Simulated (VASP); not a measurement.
# MgPd (Pm-3m) in VASP: notebook

The runs below take MgPd through single point, relaxation of cell and atoms, with r2SCAN.

All numbers are computed with VASP 6.6.1; they aren't measurements. Logs are shortened: lines on timing, memory, paths and dates and some standing lists are left out, and cuts for length are marked.

## 1. The cell of the first run

The structure is cubic, space group Pm-3m (No. 221). The conventional cell has a = 3.220 Å, b = 3.220 Å, c = 3.220 Å, α = 90.00°, β = 90.00°, γ = 90.00°. Mg (site symmetry m-3m) has 8 Pd at 2.79 Å and 6 Mg at 3.22 Å within 3.7 Å. Pd (site symmetry m-3m) has 8 Mg at 2.79 Å and 6 Pd at 3.22 Å within 3.7 Å.

## 2. Single point, r2SCAN

Contents of POSCAR:

```
MgPd
1.0
    3.2195664000      0.0000000000      0.0000000000
    0.0000000000      3.2195664000      0.0000000000
    0.0000000000      0.0000000000      3.2195664000
Mg Pd
1 1
Direct
    0.0000000000      0.0000000000      0.0000000000
    0.5000000000      0.5000000000      0.5000000000
```

Contents of INCAR.step1:

```
PREC     = Accurate       # precision mode
ENCUT    = 520            # plane-wave cutoff, eV
ISMEAR   = -1             # smearing method
SIGMA    = 0.1            # smearing width, eV
LREAL    = F              # projectors in reciprocal space
LASPH    = T              # aspherical terms in the spheres
NELM     = 80             # most SCF steps
NBANDS   = 13             # bands
GGA      = PE             # functional
ALGO     = Normal         # electronic algorithm
EDIFF    = 1E-4           # SCF threshold, eV
LWAVE    = T              # write WAVECAR
LCHARG   = F              # write CHGCAR
```

Contents of INCAR.step2:

```
PREC     = Accurate       # precision mode
ENCUT    = 520            # plane-wave cutoff, eV
EDIFF    = 1E-6           # SCF threshold, eV
ISMEAR   = -1             # smearing method
SIGMA    = 0.1            # smearing width, eV
LREAL    = F              # projectors in reciprocal space
LASPH    = T              # aspherical terms in the spheres
NELM     = 80             # most SCF steps
ALGO     = Normal         # electronic algorithm
ISIF     = 2              # what is computed and relaxed
LWAVE    = F              # write WAVECAR
LCHARG   = T              # write CHGCAR
METAGGA  = R2SCAN         # meta-GGA
LMIXTAU  = T            
LELF     = T              # ELF
LVHAR    = T            
NBANDS   = 13             # bands
ISTART   = 1
```

Contents of KPOINTS:

```
regular mesh
0
Gamma
  11 11 11
```

Potentials or basis: VASP PAW PBE potentials, release 64 (Mg, Pd).

The run is started by

```bash
$ cat potpaw_PBE.64/Mg/POTCAR potpaw_PBE.64/Pd/POTCAR > POTCAR
$ cp INCAR.step1 INCAR
$ mpirun -np 1 vasp_std > vasp.out
$ cp INCAR.step2 INCAR
$ mpirun -np 1 vasp_std > vasp.out
```

OUTCAR:

```text
PREC = Accurate
   ENCUT = 520
   EDIFF = 1E-6
   ISMEAR = -1
   LREAL = F
   LASPH = T
   NELM = 80
   ISIF = 2
   METAGGA = R2SCAN
   ISTART = 1

 ion  position               nearest neighbor table
   1  0.000  0.000  0.000-   2 2.79   2 2.79   2 2.79   2 2.79   2 2.79   2 2.79   2 2.79   2 2.79

   2  0.500  0.500  0.500-   1 2.79   1 2.79   1 2.79   1 2.79   1 2.79   1 2.79   1 2.79   1 2.79

  LATTYP: Found a simple cubic cell.
 ALAT       =     3.2195664000

  Lattice vectors:

 A1 = (   3.2195664000,   0.0000000000,   0.0000000000)
 A2 = (   0.0000000000,   3.2195664000,   0.0000000000)
 A3 = (   0.0000000000,   0.0000000000,   3.2195664000)

Analysis of symmetry for initial positions (statically):
=====================================================================
 Subroutine PRICEL returns:
 Original cell was already a primitive cell.

 Routine SETGRP: Setting up the symmetry group for a
 simple cubic supercell.

 Subroutine GETGRP returns: Found 48 space group operations
 (whereof 48 operations were pure point group operations)
 out of a pool of 48 trial point group operations.

The static configuration has the point symmetry O_h .

Analysis of symmetry for dynamics (positions and initial velocities):
=====================================================================
 Subroutine PRICEL returns:
 Original cell was already a primitive cell.

 Routine SETGRP: Setting up the symmetry group for a
 simple cubic supercell.

 Subroutine GETGRP returns: Found 48 space group operations
 (whereof 48 operations were pure point group operations)
 out of a pool of 48 trial point group operations.

The dynamic configuration has the point symmetry O_h .

 Subroutine INISYM returns: Found 48 space group operations
 (whereof 48 operations are pure point group operations),
 and found     1 'primitive' translations

----------------------------------------------------------------------------------------

                                     Primitive cell

  volume of cell :      33.3728

  direct lattice vectors                    reciprocal lattice vectors
     3.219566400  0.000000000  0.000000000     0.310600831  0.000000000  0.000000000
     0.000000000  3.219566400  0.000000000     0.000000000  0.310600831  0.000000000
     0.000000000  0.000000000  3.219566400     0.000000000  0.000000000  0.310600831

  length of vectors
     3.219566400  3.219566400  3.219566400     0.310600831  0.310600831  0.310600831

  position of ions in fractional coordinates (direct lattice)
     0.000000000  0.000000000  0.000000000
     0.500000000  0.500000000  0.500000000

  ion indices of the primitive-cell ions
   primitive index   ion index
                 1           1
                 2           2

----------------------------------------------------------------------------------------

 KPOINTS: regular mesh

Automatic generation of k-mesh.
 Grid dimensions read from file:
 generate k-points for:   11   11   11

 Generating k-lattice:

  Cartesian coordinates                     Fractional coordinates (reciprocal lattice)
     0.028236439  0.000000000  0.000000000     0.090909091  0.000000000  0.000000000
     0.000000000  0.028236439  0.000000000     0.000000000  0.090909091  0.000000000
     0.000000000  0.000000000  0.028236439     0.000000000  0.000000000  0.090909091

  Length of vectors
     0.028236439  0.028236439  0.028236439

  Shift w.r.t. Gamma in fractional coordinates (k-lattice)
     0.000000000  0.000000000  0.000000000

 Subroutine IBZKPT returns following result:
 ===========================================

 Found     56 irreducible k-points:

 Following reciprocal coordinates:
            Coordinates               Weight
  0.000000  0.000000  0.000000      1.000000
  0.090909  0.000000  0.000000      6.000000
  0.181818  0.000000  0.000000      6.000000
  0.272727  0.000000  0.000000      6.000000
  0.363636  0.000000  0.000000      6.000000
  0.454545  0.000000  0.000000      6.000000
[... 16 lines left out ...]
  0.181818  0.090909  0.090909     24.000000
  0.272727  0.090909  0.090909     24.000000
 [... further k-points ...]
   k-points           NKPTS =     56   k-points in BZ     NKDIM =     56   number of bands    NBANDS=     13
   number of dos      NEDOS =    301   number of ions     NIONS =      2
   total plane-waves  NPLWV =  13824
   dimension x,y,z NGX =    24 NGY =   24 NGZ =   24
   dimension x,y,z NGXF=    48 NGYF=   48 NGZF=   48
   ions per type =               1   1
   NGX,Y,Z   is equivalent  to a cutoff of  12.39, 12.39, 12.39 a.u.
   NGXF,Y,Z  is equivalent  to a cutoff of  24.79, 24.79, 24.79 a.u.
 SYSTEM =  unknown system
   PREC   = accura    normal or accurate (medium, high low for compatibility)
   ISTART =      1    job   : 0-new  1-cont  2-samecut
   ICHARG =      0    charge: 1-file 2-atom 10-const
   ISPIN  =      1    spin polarized calculation?
   LNONCOLLINEAR =      F non collinear calculations
   LSORBIT =      F    spin-orbit coupling
   LASPH  =      T    aspherical Exc in radial PAW
   ENCUT  =  520.0 eV  38.22 Ry    6.18 a.u.   5.99  5.99  5.99*2*pi/ulx,y,z
   NELM   =     80;   NELMIN=  2; NELMDL=  0     # of ELM steps
   EDIFF  = 0.1E-05   stopping-criterion for ELM
   LREAL  =      F    real-space projection
[... 7 lines left out ...]
   TEBEG  =    0.0;   TEEND  =   0.0 temperature during run
   PSTRESS=    0.0 pullay stress
   NELECT =      12.0000    total number of electrons
   NUPDOWN=      -1.0000    fix difference up-down
   EMIN   =  10.00;   EMAX   =-10.00  energy-range for DOS
   EFERMI =   0.00;   METHOD = LEGACY
   ISMEAR =    -1;   SIGMA  =   0.10  broadening in eV -4-tet -1-fermi 0-gaus
   EFERMI_NEDOS =   21; number of points for ismear=-14 and -15
   IALGO  =     38    algorithm
   IMIX   =      4    mixing-type and parameters
     AMIX     =   0.40;   BMIX     =  1.00
     AMIX_MAG =   1.60;   BMIX_MAG =  1.00
  volume/ion in A,a.u.               =      16.69       112.61
  Fermi-wavevector in a.u.,A,eV,Ry     =   1.164138  2.199902 18.438856  1.355218
  Thomas-Fermi vector in A             =   2.300680
   LORBIT       =      0    0 simple, 1 ext, 2 COOP (PROOUT), +10 PAW based schemes
   METAGGA = R2SCAN    functional components
   LHFCALC =     F    Hartree Fock is set to
   AEXX    =    0.0000 exact exchange contribution
   IVDW    =     0    specifies the selected vdW correction
   LEPSILON=     F    determine dielectric tensor
   LRPA    =     F    only Hartree local field effects (RPA)
 non-spin polarized calculation
  energy-cutoff  :      520.00
  volume of cell :       33.37
 maximum number of plane-waves:       913
 NGX is ok and might be reduce to    24
   NGX = 11   NGY = 11   NGZ = 11

 number of electron      11.9999992 magnetization

 Free energy of the ion-electron system (eV)
  ---------------------------------------------------
  ext. energy  EPLUGINS =         0.00000000
  ---------------------------------------------------
  free energy    TOTEN  =       -28.53214920 eV

  energy without entropy =      -28.50258991  energy(sigma->0) =      -28.51736956

 E-fermi :   6.1551     XC(G=0): -11.7617

 val. band max:        6.1336356920   @ k =   0.4545   0.4545   0.0000
 cond. band min:       6.1599736592   @ k =   0.4545   0.2727   0.0000
 fundamental gap:      0.0263379672
 Fermi energy:         6.1551007189

 k-point     1 :       0.0000    0.0000    0.0000
  band No.  band energies     occupation
      1      -1.5521      2.00000
      2       2.1762      2.00000
      3       2.1762      2.00000
      4       4.0417      2.00000
      5       4.0417      2.00000
      6       4.0417      2.00000
      7      13.3934      0.00000
      8      13.3934      0.00000
      9      13.3934      0.00000
     10      16.0659      0.00000
     11      16.0659      0.00000
     12      20.8104      0.00000
     13      26.1878      0.00000

 k-point     2 :       0.0909    0.0000    0.0000
  band No.  band energies     occupation
      1      -1.4141      2.00000
      2       2.2032      2.00000
      3       2.2300      2.00000
      4       3.9761      2.00000
      5       3.9761      2.00000
      6       4.0488      2.00000
      7      12.2050      0.00000
      8      13.5816      0.00000
      9      13.5816      0.00000
     10      15.9844      0.00000
     11      17.0114      0.00000
     12      21.3157      0.00000
     13      25.3804      0.00000

 k-point     3 :       0.1818    0.0000    0.0000
  band No.  band energies     occupation
      1      -1.0108      2.00000
      2       2.2770      2.00000
      3       2.3754      2.00000
      4       3.8076      2.00000
      5       3.8076      2.00000
      6       4.0681      2.00000
      7      10.2928      0.00000
      8      14.1135      0.00000
      9      14.1135      0.00000
     10      15.7602      0.00000
     11      18.1361      0.00000
     12      22.8872      0.00000
     13      23.8617      0.00000
[... 305 lines left out ...]
 k-point    23 :       0.1818    0.0909    0.0909
  band No.  band energies     occupation
      1      -0.7436      2.00000
      2       2.3713      2.00000
      3       2.4509      2.00000
      4       3.7402      2.00000
      5       3.7432      2.00000
      6       3.9369      2.00000
      7      10.5491      0.00000
      8      12.7693      0.00000
      9      13.3100      0.00000
     10      17.2819      0.00000
     11      18.9536      0.00000
     12      22.5985      0.00000
     13      22.6962      0.00000

 k-point    24 :       0.2727    0.0909    0.0909
  band No.  band energies     occupation
      1      -0.1253      2.00000
      2       2.4708      2.00000
      3       2.6183      2.00000
      4       3.5168      2.00000
      5       3.5871      2.00000
      6       3.9639      2.00000
      7       8.7017      0.00000
      8      13.3804      0.00000
      9      14.0113      0.00000
     10      16.9376      0.00000
     11      20.0872      0.00000
     12      21.0215      0.00000
     13      21.5552      0.00000

 [... further k-points ...]

------------------------ aborting loop because EDIFF is reached ----------------------------------------

  FORCE on cell =-STRESS in cart. coord.  units (eV):
  Direction    XX          YY          ZZ          XY          YZ          ZX
  --------------------------------------------------------------------------------------
  -------------------------------------------------------------------------------------
  Total       -1.1697311     -1.1697311     -1.1697311      0.0000000      0.0000000     -0.0000000
  in kB      -56.1570714    -56.1570714    -56.1570714      0.0000000      0.0000000     -0.0000000
  external PRESSURE =     -56.1570714 kB  Pullay stress =       0.0000000 kB

 VOLUME and BASIS-vectors are now :
 -----------------------------------------------------------------------------
  energy-cutoff  :      520.00
  volume of cell :       33.37
      direct lattice vectors                 reciprocal lattice vectors
     3.219566400  0.000000000  0.000000000     0.310600831  0.000000000  0.000000000
     0.000000000  3.219566400  0.000000000     0.000000000  0.310600831  0.000000000
     0.000000000  0.000000000  3.219566400     0.000000000  0.000000000  0.310600831

 POSITION                                       TOTAL-FORCE (eV/Angst)
 -----------------------------------------------------------------------------------
      0.00000      0.00000      0.00000         0.000000      0.000000      0.000000
      1.60978      1.60978      1.60978         0.000000      0.000000      0.000000
 -----------------------------------------------------------------------------------
    total drift:                                0.000000     -0.000000     -0.000000

  FREE ENERGIE OF THE ION-ELECTRON SYSTEM (eV)
  ---------------------------------------------------
  free  energy   TOTEN  =       -28.5321491989 eV

  energy  without entropy=      -28.5025899126  energy(sigma->0) =      -28.51736956
```

It took 83 s on 1 thread of Intel Xeon 8259CL, shared host; peak memory 0.16 GiB.

Results:

```
Free energy            : -28.5321 eV
Pressure               : -5.6 GPa
Band gap on the k mesh : zero (bands 6 and 7 overlap by 2.94 eV)
```

Caveat: the cell stands under tension; the PAW data sets were made with another functional, which shifts forces and pressure a little.

## 3. Relaxation of cell and atoms, r2SCAN

This run uses another cell than the first one, of 15.78 Å³/atom.

Contents of POSCAR:

```
MgPd
1.0
    3.1600000000      0.0000000000      0.0000000000
    0.0000000000      3.1600000000      0.0000000000
    0.0000000000      0.0000000000      3.1600000000
Mg Pd
1 1
Direct
    0.0000000000      0.0000000000      0.0000000000
    0.5000000000      0.5000000000      0.5000000000
```

Contents of INCAR.step1:

```
SYSTEM = MgPd
ALGO     = Normal         ! electronic algorithm
EDIFF    = 1E-4           ! SCF threshold, eV
ENCUT    = 600            ! plane-wave cutoff, eV
GGA      = PE             ! functional
ISMEAR   = -1             ! smearing method
LASPH    = .True.         ! aspherical terms in the spheres
LCHARG   = .False.        ! write CHGCAR
LREAL    = .False.        ! projectors in reciprocal space
LWAVE    = .True.         ! write WAVECAR
NELM     = 100            ! most SCF steps
PREC     = Accurate       ! precision mode
SIGMA    = 0.1            ! smearing width, eV
```

Contents of INCAR.step2:

```
SYSTEM = MgPd
ALGO     = Normal         ! electronic algorithm
EDIFF    = 1E-7           ! SCF threshold, eV
EDIFFG   = -0.01          ! ionic threshold
ENCUT    = 600            ! plane-wave cutoff, eV
IBRION   = 2              ! ionic algorithm
ISIF     = 3              ! what is computed and relaxed
ISMEAR   = -1             ! smearing method
ISTART   = 1            
LASPH    = .True.         ! aspherical terms in the spheres
LCHARG   = .False.        ! write CHGCAR
LMIXTAU  = .True.       
LREAL    = .False.        ! projectors in reciprocal space
LWAVE    = .False.        ! write WAVECAR
METAGGA  = R2SCAN         ! meta-GGA
NELM     = 100            ! most SCF steps
NSW      = 80             ! ionic steps
PREC     = Accurate       ! precision mode
SIGMA    = 0.1            ! smearing width, eV
```

Contents of KPOINTS:

```
k-points
0
Gamma
  10 10 10
  0 0 0
```

Potentials or basis: VASP PAW PBE potentials, release 64 (Mg, Pd).

The run is started by

```bash
$ cat potpaw_PBE.64/Mg/POTCAR potpaw_PBE.64/Pd/POTCAR > POTCAR
$ cp INCAR.step1 INCAR
$ mpirun -np 1 vasp_std > vasp.out
$ cp INCAR.step2 INCAR
$ mpirun -np 1 vasp_std > vasp.out
```

OUTCAR:

```text
SYSTEM = MgPd
   EDIFF = 1E-7
   EDIFFG = -0.01
   ENCUT = 600
   IBRION = 2
   ISIF = 3
   ISMEAR = -1
   ISTART = 1
   LASPH = .True.
   LREAL = .False.
   METAGGA = R2SCAN
   NELM = 100
   NSW = 80
   PREC = Accurate

 ion  position               nearest neighbor table
   1  0.000  0.000  0.000-   2 2.74   2 2.74   2 2.74   2 2.74   2 2.74   2 2.74   2 2.74   2 2.74

   2  0.500  0.500  0.500-   1 2.74   1 2.74   1 2.74   1 2.74   1 2.74   1 2.74   1 2.74   1 2.74

  LATTYP: Found a simple cubic cell.
 ALAT       =     3.1600000000

  Lattice vectors:

 A1 = (   3.1600000000,   0.0000000000,   0.0000000000)
 A2 = (   0.0000000000,   3.1600000000,   0.0000000000)
 A3 = (   0.0000000000,   0.0000000000,   3.1600000000)

[... 262 lines left out ...]
 Fermi energy:         6.7613787720

 k-point     1 :       0.0000    0.0000    0.0000
  band No.  band energies     occupation
      1      -1.2541      2.00000
      2       2.5002      2.00000
      3       2.5002      2.00000
      4       4.5786      2.00000
      5       4.5786      2.00000
      6       4.5786      2.00000
      7      14.3561      0.00000
      8      14.3561      0.00000
      9      14.3561      0.00000
     10      17.0583      0.00000
[... 287 lines left out ...]
 k-point    24 :       0.3000    0.1000    0.1000
  band No.  band energies     occupation
      1       0.5093      2.00000
      2       2.8825      2.00000
      3       3.0494      2.00000
      4       3.9084      2.00000
      5       4.0647      2.00000
      6       4.4716      2.00000
      7       9.0488      0.00000
      8      14.3511      0.00000
      9      15.1606      0.00000
     10      17.8331      0.00000

 [... further k-points ...]

------------------------ aborting loop because EDIFF is reached ----------------------------------------

  FORCE on cell =-STRESS in cart. coord.  units (eV):
  Direction    XX          YY          ZZ          XY          YZ          ZX
  --------------------------------------------------------------------------------------
  -------------------------------------------------------------------------------------
  Total        0.0037746      0.0037746      0.0037746     -0.0000000      0.0000000      0.0000000
  in kB        0.1930952      0.1930952      0.1930952     -0.0000000      0.0000000      0.0000000
  external PRESSURE =       0.1930952 kB  Pullay stress =       0.0000000 kB
[... 17 lines left out ...]
  FREE ENERGIE OF THE ION-ELECTRON SYSTEM (eV)
  ---------------------------------------------------
  free  energy   TOTEN  =       -28.5775696544 eV

  energy  without entropy=      -28.5511014198  energy(sigma->0) =      -28.56433554

 reached required accuracy - stopping structural energy minimisation
```

OUTCAR.step1:

```text
SYSTEM = MgPd
   EDIFF = 1E-4
   ENCUT = 600
   GGA = PE
   ISMEAR = -1
   LASPH = .True.
   LREAL = .False.
[... 533 lines left out ...]
      0.00000      0.00000      0.00000         0.000000      0.000000      0.000000
      1.58000      1.58000      1.58000         0.000000      0.000000      0.000000
 -----------------------------------------------------------------------------------
    total drift:                                0.000000      0.000000      0.000000

  FREE ENERGIE OF THE ION-ELECTRON SYSTEM (eV)
  ---------------------------------------------------
  free  energy   TOTEN  =        -8.1863916419 eV

  energy  without entropy=       -8.1593321986  energy(sigma->0) =       -8.17286192
```

Wall time 4.9 min (1 thread of Intel Xeon 8259CL, shared host); peak memory 0.19 GiB.

What came out:

* Free energy: -28.5776 eV
* Relaxed volume: 15.66 Å³/atom
* Relaxed cell: a = 3.152 Å, b = 3.152 Å, c = 3.152 Å, α = 90.00°, β = 90.00°, γ = 90.00°
* Space group after relaxing (to 0.1 Å): Pm-3m (No. 221)
* Energy gained by relaxing: 0.3 meV/atom
* Ionic steps: 3
* Pressure after relaxing: 0.0 GPa
* Band gap on the k mesh: zero (bands 6 and 7 overlap by 3.90 eV)

Step by step:
```
step  energy change (eV)  largest force (eV/Å)  pressure (GPa)  volume (Å³)
   1              0.0000                0.0000           -0.75        31.55
   2             -0.0005                0.0000            0.37        31.22
   3             -0.0006                0.0000            0.02        31.32
```

Final structure:
```
CELL_PARAMETERS angstrom
3.15213 0.00000 0.00000
0.00000 3.15213 0.00000
0.00000 0.00000 3.15213
ATOMIC_POSITIONS crystal
Mg 0.00000 0.00000 0.00000
Pd 0.50000 0.50000 0.50000
```

Caveat: the PAW data sets were made with another functional, which shifts forces and pressure a little.
